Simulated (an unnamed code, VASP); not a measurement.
# HgF2 in two plane-wave programs, part 2 of 2

Wanted: the spread between two codes on one cell, functional and k mesh.

VASP 6.6.1 and the unnamed code.

So far. Step 4 (Side by side): The walks stopped with -0.02 GPa left in the unnamed code and -0.04 GPa in VASP; each walk ends within a tolerance, so the volume difference is uncertain by about these residues over the bulk modulus, most in soft cells.

### 5. The unnamed code: relaxation of cell and atoms, r2SCAN with rVV10

Level of this step: the unnamed code beside VASP: Kohn-Sham DFT, plane waves, r2SCAN with rVV10 (unnamed code).

The relaxed volume is the usual yardstick between codes: its relative difference is about their pressure difference at one cell divided by the bulk modulus. The cell compared in this pair holds 42.54 Å³, against 43.78 Å³ for the pair before.

The cell comes out of the VASP series on this material, whose earlier steps may have relaxed, scaled or displaced it; both programs get it as it stands.

input.yaml reads:

```yaml
crystal:
  lattice:
    - [0.0, 2.7706572065, 2.7706572065]
    - [2.7706572065, 0.0, 2.7706572065]
    - [2.7706572065, 2.7706572065, 0.0]
  atoms:
    - { symbol: Hg, position: [0.0, 0.0, 0.0] }
    - { symbol: F, position: [0.75, 0.75, 0.75] }
    - { symbol: F, position: [0.25, 0.25, 0.25] }
hamiltonian:
  xc: r2scan
  pseudopotentials: { kind: paw }
  dispersion: rvv10
kpoints:
  mp_grid: { grid: [6, 6, 6] }
scf:
  occupations: { method: gaussian, width: 0.03 }
relax:
  f_tol: 0.01
  max_steps: 60
  cell: { stress_tol: 0.05 }
output:
  forces: true
  stress: true
```

Command:

```sh
$ dft run input.yaml --threads 4 --pin off --max-ram 9216MiB --backend cpu --events-out ev --progress --plain --runs-dir out
```

Numbers of over 12 decimals in the logs are rounded to 6 here.

What it wrote:

```text
[...]
Crystal: 3 atoms, lattice volume = 42.538 Å³
Basis set: ecut = 500 eV, 1067 PW (Γ), exchange–correlation on 128×128×128 points (64 copies of the dense FFT grid, shifted against one another)
Bands: 21, of which v1, the nominal top of the filled ones, is band 17 counted from 1 (16 counted from 0)
Symmetry: 48 space group operations
[...]
k-points: 16 of 216
[...]
-0.000000       0.003004      -0.000000
       -0.000000      -0.000000       0.003004
  P = ⅓ Tr σ = 0.0030 GPa (0.030 kbar)
--- Relaxed structure (3 steps of the walk, 3 accepted, 1 SCFs on fresh bases) ---
[...]
cell:  # Å, volume = 42.0655 Å³
    - [0, 2.760357, 2.760357]
    - [2.760357, 0, 2.760357]
    - [2.760357, 2.760357, 0]
  atoms:
    - { symbol: Hg, position: [0, 0, 0] }
    - { symbol: F, position: [0.75, 0.75, 0.75] }
    - { symbol: F, position: [0.25, 0.25, 0.25] }
[key lines of the parts left out:]
SCF converged after 6 iterations
Free energy (F): -15442.522596 eV
Fermi energy:    7.340606 eV
```

Elapsed: 4.4 s, on 4 threads of Arm Neoverse V1, shared host; peak memory 0.47 GiB; 16 s of CPU time.

### 6. VASP: relaxation of cell and atoms, r2SCAN with rVV10

The same cell, functional, mesh and smearing now go to VASP, with its own data sets and cutoff.

INCAR reads:

```
SYSTEM = HgF2
PREC = Accurate
ENCUT = 520
EDIFF = 1E-06
NELM = 100
ISMEAR = 0
SIGMA = 0.03
LREAL = .FALSE.
ALGO = Normal
METAGGA = R2SCAN
LUSE_VDW = .TRUE.
IVDW_NL = 2
BPARAM = 11.95
CPARAM = 0.0093
LASPH = .TRUE.
NBANDS = 19
LORBIT = 11
LWAVE = .FALSE.
LCHARG = .FALSE.
KPAR = 4
IBRION = 2
NSW = 50
ISIF = 3
EDIFFG = -0.006
```

POSCAR reads:

```
HgF2
1.0
    0.0000000000      2.7706572065      2.7706572065
    2.7706572065      0.0000000000      2.7706572065
    2.7706572065      2.7706572065      0.0000000000
Hg F
1 2
Direct
    0.0000000000      0.0000000000      0.0000000000
    0.7500000000      0.7500000000      0.7500000000
    0.2500000000      0.2500000000      0.2500000000
```

KPOINTS reads:

```
Automatic mesh
0
Gamma
6 6 6
0 0 0
```

Potentials, in the order of the species: Hg and F (PBE family, release 64).

Command:

```sh
$ mpirun -np 4 vasp_std
```

What it wrote:

```text
[banner, memory and clock lines left out]
running    4 mpi-ranks, on    1 nodes
[...]
|                                                                             |
|               ----> ADVICE to this user running VASP <----                  |
|                                                                             |
|     You have switched on vdW-DFT.                                           |
|     This routine was written and supplied by Jiri Klimes. We recommend      |
|     that you carefully read and cite the following publications:            |
|       J. Klimes, D.R. Bowler, A. Michelides                                 |
|          J. Phys.: Cond Matt. 22 022201 (2010)                              |
|       J. Klimes, D.R. Bowler, A. Michelides                                 |
|          Phys. Rev. B. 83, 195131 (2011)                                    |
|     and references therein.                                                 |
|                                                                             |

[...]
DAV:   3    -0.595444661069E+02    0.30557E-04   -0.62612E-05   617   0.154E-01    0.447E-02
Total rVV10 correction in eV:      0.7734466    26.9246752
Total rVV10 correction in eV:      0.7734466    26.9246752
Total rVV10 correction in eV:      0.7734466    26.9246752
Total rVV10 correction in eV:      0.7734466    26.9246752
DAV:   4    -0.595444627131E+02    0.33938E-05   -0.90459E-06   632   0.376E-02    0.366E-02
Total rVV10 correction in eV:      0.7734618    26.9246752
Total rVV10 correction in eV:      0.7734618    26.9246752
Total rVV10 correction in eV:      0.7734618    26.9246752
Total rVV10 correction in eV:      0.7734618    26.9246752
DAV:   5    -0.595444619424E+02    0.77076E-06   -0.24645E-06   614   0.155E-02
Total rVV10 correction in eV:      0.7734533    26.9246752
Total rVV10 correction in eV:      0.7734533    26.9246752
Total rVV10 correction in eV:      0.7734533    26.9246752
Total rVV10 correction in eV:      0.7734533    26.9246752
Total rVV10 correction in eV:      0.7734608    26.9246752
Total rVV10 correction in eV:      0.7734608    26.9246752
Total rVV10 correction in eV:      0.7734608    26.9246752
Total rVV10 correction in eV:      0.7734608    26.9246752
   3 F= -.59544462E+02 E0= -.59544462E+02  d E =-.384703E-05
[...]
reached required accuracy - stopping structural energy minimisation
```

Hardware: 4 MPI ranks of Intel Xeon 6975P-C (Granite Rapids), shared host.

Parts of OUTCAR (step 6):

```text
  Total        0.0009856      0.0009856      0.0009856      0.0000000      0.0000000      0.0000000
  in kB        0.0371422      0.0371422      0.0371422      0.0000000      0.0000000      0.0000000
  external PRESSURE =       0.0371422 kB  Pullay stress =       0.0000000 kB

 POSITION                                       TOTAL-FORCE (eV/Angst)
 -----------------------------------------------------------------------------------
      0.00000      0.00000      0.00000        -0.000000      0.000000     -0.000000
      4.15520      4.15520      4.15520         0.000000      0.000000      0.000000
      1.38507      1.38507      1.38507        -0.000000     -0.000000     -0.000000
 -----------------------------------------------------------------------------------
    total drift:                                0.000000     -0.000000      0.000000

  FREE ENERGIE OF THE ION-ELECTRON SYSTEM (eV)
  ---------------------------------------------------
  free  energy   TOTEN  =       -59.5444619424 eV

  energy  without entropy=      -59.5444619424  energy(sigma->0) =      -59.54446194

[... 2 parts as in an earlier step ...]

[... 2 further parts left out ...]
[key lines of the parts left out:]
E-fermi :  -1.2676
```

### 7. Side by side

Compared:

```tsv
quantity	unnamed code	VASP	difference
volume (Å³)	42.07	42.51	-1.05 %
edge a after relaxation, in the typed setting (Å)	3.904	3.918	-0.35 %
```

The walks stopped with 0.00 GPa left in the unnamed code and 0.00 GPa in VASP; each walk ends within a tolerance, so the volume difference is uncertain by about these residues over the bulk modulus, most in soft cells.

### 8. What came out

| Quantity | Value |
| --- | --- |
| difference in volume (relaxation of cell and atoms, r2SCAN) | -0.84 % |
| difference in volume (relaxation of cell and atoms, r2SCAN with rVV10) | -1.1 % |

What this shows: The difference in volume is -1.1 % (relaxation of cell and atoms, r2SCAN with rVV10), within the 1.2 % picked in this series as the mark of a large difference, as far as the stopping tolerances let one tell. Differences of this kind measure data sets and numerical settings, not the functional's error against experiment.

[Lines on the potential files, build, host, timing and source positions are cut from VASP's logs without a mark.]

[Logs are printed without paths, hosts, clocks, repeated set-up lines and the standing remarks that a program may print on its own settings, such as how far it seeks lower states.]

[Hosts, paths, dates, database ids (printed as entryN), source tags and the programs' standing remarks are cut or masked in the printed files.]
